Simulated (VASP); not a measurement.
# KHgF3 (Cmmm) in VASP: further runs, part 2 of 3

VASP 6.6.1.

**3. Single point, PBEsol**

This run uses another cell than the first one, of 18.41 Å³/atom.

File INCAR:

```
ALGO = Normal ; EDIFF = 1E-6
ENCUT = 520 ; GGA = PS
ISIF = 2 ; ISMEAR = 0
LASPH = T ; LCHARG = F
LREAL = F ; LWAVE = F
NBANDS = 29 ; NELM = 100
PREC = Accurate ; SIGMA = 0.02
```

File KPOINTS:

```
k-points
0
Gamma
  8 8 8
```

File POSCAR:

```
KHgF3
1.0
    3.1881503047     -3.1976553445      0.0000000000
    3.1881503047      3.1976553445      0.0000000000
    0.0000000000      0.0000000000      4.5150572100
K Hg F
1 1 3
Direct
    0.0000000000      0.0000000000      0.5000000000
    0.5000000000      0.5000000000      0.0000000000
    0.5000000000      0.5000000000      0.5000000000
    0.5000000000      0.0000000000      0.0000000000
    0.0000000000      0.5000000000      0.0000000000
```

Potentials or basis: VASP PAW PBE potentials, release 64 (K_sv, Hg, F).

The run is started by

```bash
$ cat potpaw_PBE.64/K_sv/POTCAR potpaw_PBE.64/Hg/POTCAR potpaw_PBE.64/F/POTCAR > POTCAR
$ mpirun -np 1 vasp_std > vasp.out
```

OUTCAR:

```text
EDIFF = 1E-6
   ENCUT = 520
   GGA = PS
   ISIF = 2
   ISMEAR = 0
   LASPH = T
   LREAL = F
   NELM = 100
   PREC = Accurate

 ion  position               nearest neighbor table
   1  0.000  0.000  0.500-
   2  0.500  0.500  0.000-   3 2.26   3 2.26   5 2.26   4 2.26   4 2.26   5 2.26
   3  0.500  0.500  0.500-   2 2.26   2 2.26
   4  0.500  0.000  0.000-   2 2.26   2 2.26
   5  0.000  0.500  0.000-   2 2.26   2 2.26

  LATTYP: Found a base centered orthorhombic cell.
 ALAT       =     6.3763006094
 B/A-ratio  =     1.0029813650
 C/A-ratio  =     0.7080998037

  Lattice vectors:

 A1 = (   3.1881503047,  -3.1976553445,   0.0000000000)
 A2 = (   3.1881503047,   3.1976553445,   0.0000000000)
 A3 = (   0.0000000000,   0.0000000000,   4.5150572100)

Analysis of symmetry for initial positions (statically):
=====================================================================
 Subroutine PRICEL returns:
 Original cell was already a primitive cell.

 Routine SETGRP: Setting up the symmetry group for a
 base centered orthorhombic supercell.

 Subroutine GETGRP returns: Found  8 space group operations
 (whereof  8 operations were pure point group operations)
 out of a pool of  8 trial point group operations.

The static configuration has the point symmetry D_2h.

Analysis of symmetry for dynamics (positions and initial velocities):
=====================================================================
 Subroutine PRICEL returns:
 Original cell was already a primitive cell.

 Routine SETGRP: Setting up the symmetry group for a
 base centered orthorhombic supercell.

 Subroutine GETGRP returns: Found  8 space group operations
 (whereof  8 operations were pure point group operations)
 out of a pool of  8 trial point group operations.

The dynamic configuration has the point symmetry D_2h.
[... 122 lines left out ...]
   IALGO  =     38    algorithm
   IMIX   =      4    mixing-type and parameters
     AMIX     =   0.40;   BMIX     =  1.00
     AMIX_MAG =   1.60;   BMIX_MAG =  1.00
  volume/ion in A,a.u.               =      18.41       124.25
  Fermi-wavevector in a.u.,A,eV,Ry     =   1.260289  2.381600 21.610508  1.588328
  Thomas-Fermi vector in A             =   2.393806
   LORBIT       =      0    0 simple, 1 ext, 2 COOP (PROOUT), +10 PAW based schemes
   GGA     = PS    functional components
   LHFCALC =     F    Hartree Fock is set to
   AEXX    =    0.0000 exact exchange contribution
   IVDW    =     0    specifies the selected vdW correction
   LEPSILON=     F    determine dielectric tensor
   LRPA    =     F    only Hartree local field effects (RPA)
 non-spin polarized calculation
 Gauss-broadening in eV      SIGMA  =   0.02
  energy-cutoff  :      520.00
  volume of cell :       92.06
 maximum number of plane-waves:      2517
 NGX is ok and might be reduce to    36
   NGX = 17   NGY = 17   NGZ = 17

 number of electron      42.0000032 magnetization

 Free energy of the ion-electron system (eV)
  ---------------------------------------------------
  ext. energy  EPLUGINS =         0.00000000
  ---------------------------------------------------
  free energy    TOTEN  =       -17.13024539 eV

  energy without entropy =      -17.13024539  energy(sigma->0) =      -17.13024539

 E-fermi :  -0.7333     XC(G=0):  -8.8813

 val. band max:       -0.8749549549   @ k =   0.5000   0.5000   0.5000
 cond. band min:      -0.5114281240   @ k =   0.0000   0.0000   0.0000
 fundamental gap:      0.3635268309
 Fermi energy:        -0.7333223357

 k-point     1 :       0.0000    0.0000    0.0000
  band No.  band energies     occupation
      1     -29.3959      2.00000
      2     -22.5265      2.00000
      3     -22.2656      2.00000
      4     -22.2649      2.00000
      5     -12.9137      2.00000
      6     -12.9134      2.00000
[... 757 lines left out ...]
     28       8.4904      0.00000
     29       9.3662      0.00000

 [... further k-points ...]

------------------------ aborting loop because EDIFF is reached ----------------------------------------

  FORCE on cell =-STRESS in cart. coord.  units (eV):
  Direction    XX          YY          ZZ          XY          YZ          ZX
  --------------------------------------------------------------------------------------
  -------------------------------------------------------------------------------------
  Total        0.2147336      0.1939022      0.2076759      0.0000000      0.0000000      0.0000000
  in kB        3.7372049      3.3746574      3.6143737      0.0000000      0.0000000      0.0000000
  external PRESSURE =       3.5754120 kB  Pullay stress =       0.0000000 kB

 VOLUME and BASIS-vectors are now :
 -----------------------------------------------------------------------------
  energy-cutoff  :      520.00
  volume of cell :       92.06
      direct lattice vectors                 reciprocal lattice vectors
     3.188150305 -3.197655345  0.000000000     0.156830749 -0.156364569  0.000000000
     3.188150305  3.197655345  0.000000000     0.156830749  0.156364569  0.000000000
     0.000000000  0.000000000  4.515057210     0.000000000  0.000000000  0.221481136

 POSITION                                       TOTAL-FORCE (eV/Angst)
 -----------------------------------------------------------------------------------
      0.00000      0.00000      2.25753         0.000000      0.000000      0.000000
      3.18815      0.00000      0.00000         0.000000      0.000000      0.000000
      3.18815      0.00000      2.25753        -0.000000      0.000000      0.000000
      1.59408     -1.59883      0.00000         0.000000     -0.000000      0.000000
      1.59408      1.59883      0.00000         0.000000     -0.000000      0.000000
 -----------------------------------------------------------------------------------
    total drift:                                0.000000      0.000000     -0.000000

  FREE ENERGIE OF THE ION-ELECTRON SYSTEM (eV)
  ---------------------------------------------------
  free  energy   TOTEN  =       -17.1302453895 eV

  energy  without entropy=      -17.1302453895  energy(sigma->0) =      -17.13024539
```

OSZICAR:

```text
N       E                     dE             d eps       ncg     rms          rms(c)
DAV:   1     0.350663058882E+03    0.35066E+03   -0.22375E+04  6090   0.139E+03
DAV:   2     0.401944710487E+01   -0.34664E+03   -0.33543E+03  6987   0.377E+02
DAV:   3    -0.185134232467E+02   -0.22533E+02   -0.22396E+02  7864   0.961E+01
DAV:   4    -0.195257728556E+02   -0.10123E+01   -0.10103E+01 10109   0.117E+01
DAV:   5    -0.195301351820E+02   -0.43623E-02   -0.43622E-02  7275   0.749E-01    0.136E+01
DAV:   6    -0.172167748260E+02    0.23134E+01   -0.80840E+00  7957   0.264E+01    0.105E+01
DAV:   7    -0.171746255211E+02    0.42149E-01   -0.71570E-01  6657   0.617E+00    0.690E+00
DAV:   8    -0.171414894062E+02    0.33136E-01   -0.24939E-01  7241   0.381E+00    0.108E+00
DAV:   9    -0.171295151263E+02    0.11974E-01   -0.55904E-02  7375   0.177E+00    0.185E-01
DAV:  10    -0.171299909111E+02   -0.47578E-03   -0.32514E-03  6964   0.612E-01    0.146E-01
DAV:  11    -0.171301406363E+02   -0.14973E-03   -0.24999E-04  7716   0.158E-01    0.996E-02
DAV:  12    -0.171302435358E+02   -0.10290E-03   -0.14242E-04  6628   0.109E-01    0.184E-02
DAV:  13    -0.171302477699E+02   -0.42341E-05   -0.32656E-05  8532   0.520E-02    0.293E-02
DAV:  14    -0.171302453505E+02    0.24194E-05   -0.11419E-05  7603   0.347E-02    0.266E-03
DAV:  15    -0.171302453895E+02   -0.39011E-07   -0.54956E-07  5040   0.631E-03
   1 F= -.17130245E+02 E0= -.17130245E+02  d E =-.606924E-25
```

stdout:

```text
POSCAR found type information on POSCAR K HgF
 POSCAR found :  3 types and       5 ions
 scaLAPACK will be used
 -----------------------------------------------------------------------------
|                                                                             |
|                                                                             |
|     You enforced a specific xc type in the INCAR file but a different       |
|     I HOPE YOU KNOW WHAT YOU ARE DOING!                                     |
|                                                                             |
 -----------------------------------------------------------------------------

 LDA part: xc-table for (Slater+PW92), standard interpolation
 POSCAR, INCAR and KPOINTS ok, starting setup
 FFT: planning ... GRIDC
 FFT: planning ... GRID_SOFT
 FFT: planning ... GRID
 WAVECAR not read
 entering main loop
```

It took 4.6 min on 1 thread of Intel Xeon Platinum 8259CL at 2.50GHz (Skylake/Cascade Lake), shared host; peak memory 0.39 GiB.

What came out:

```yaml
Free_energy: -17.1302 eV
Pressure: 0.4 GPa
Band_gap_on_the_k_mesh: 0.36 eV (least direct gap 3.00 eV)
```

Caveat: the PAW data sets were made with another functional, which shifts forces and pressure a little; spin-orbit coupling is left out, which moves the levels of the heavy elements. A k mesh can miss the band edges.

[end of part 2 of 3]
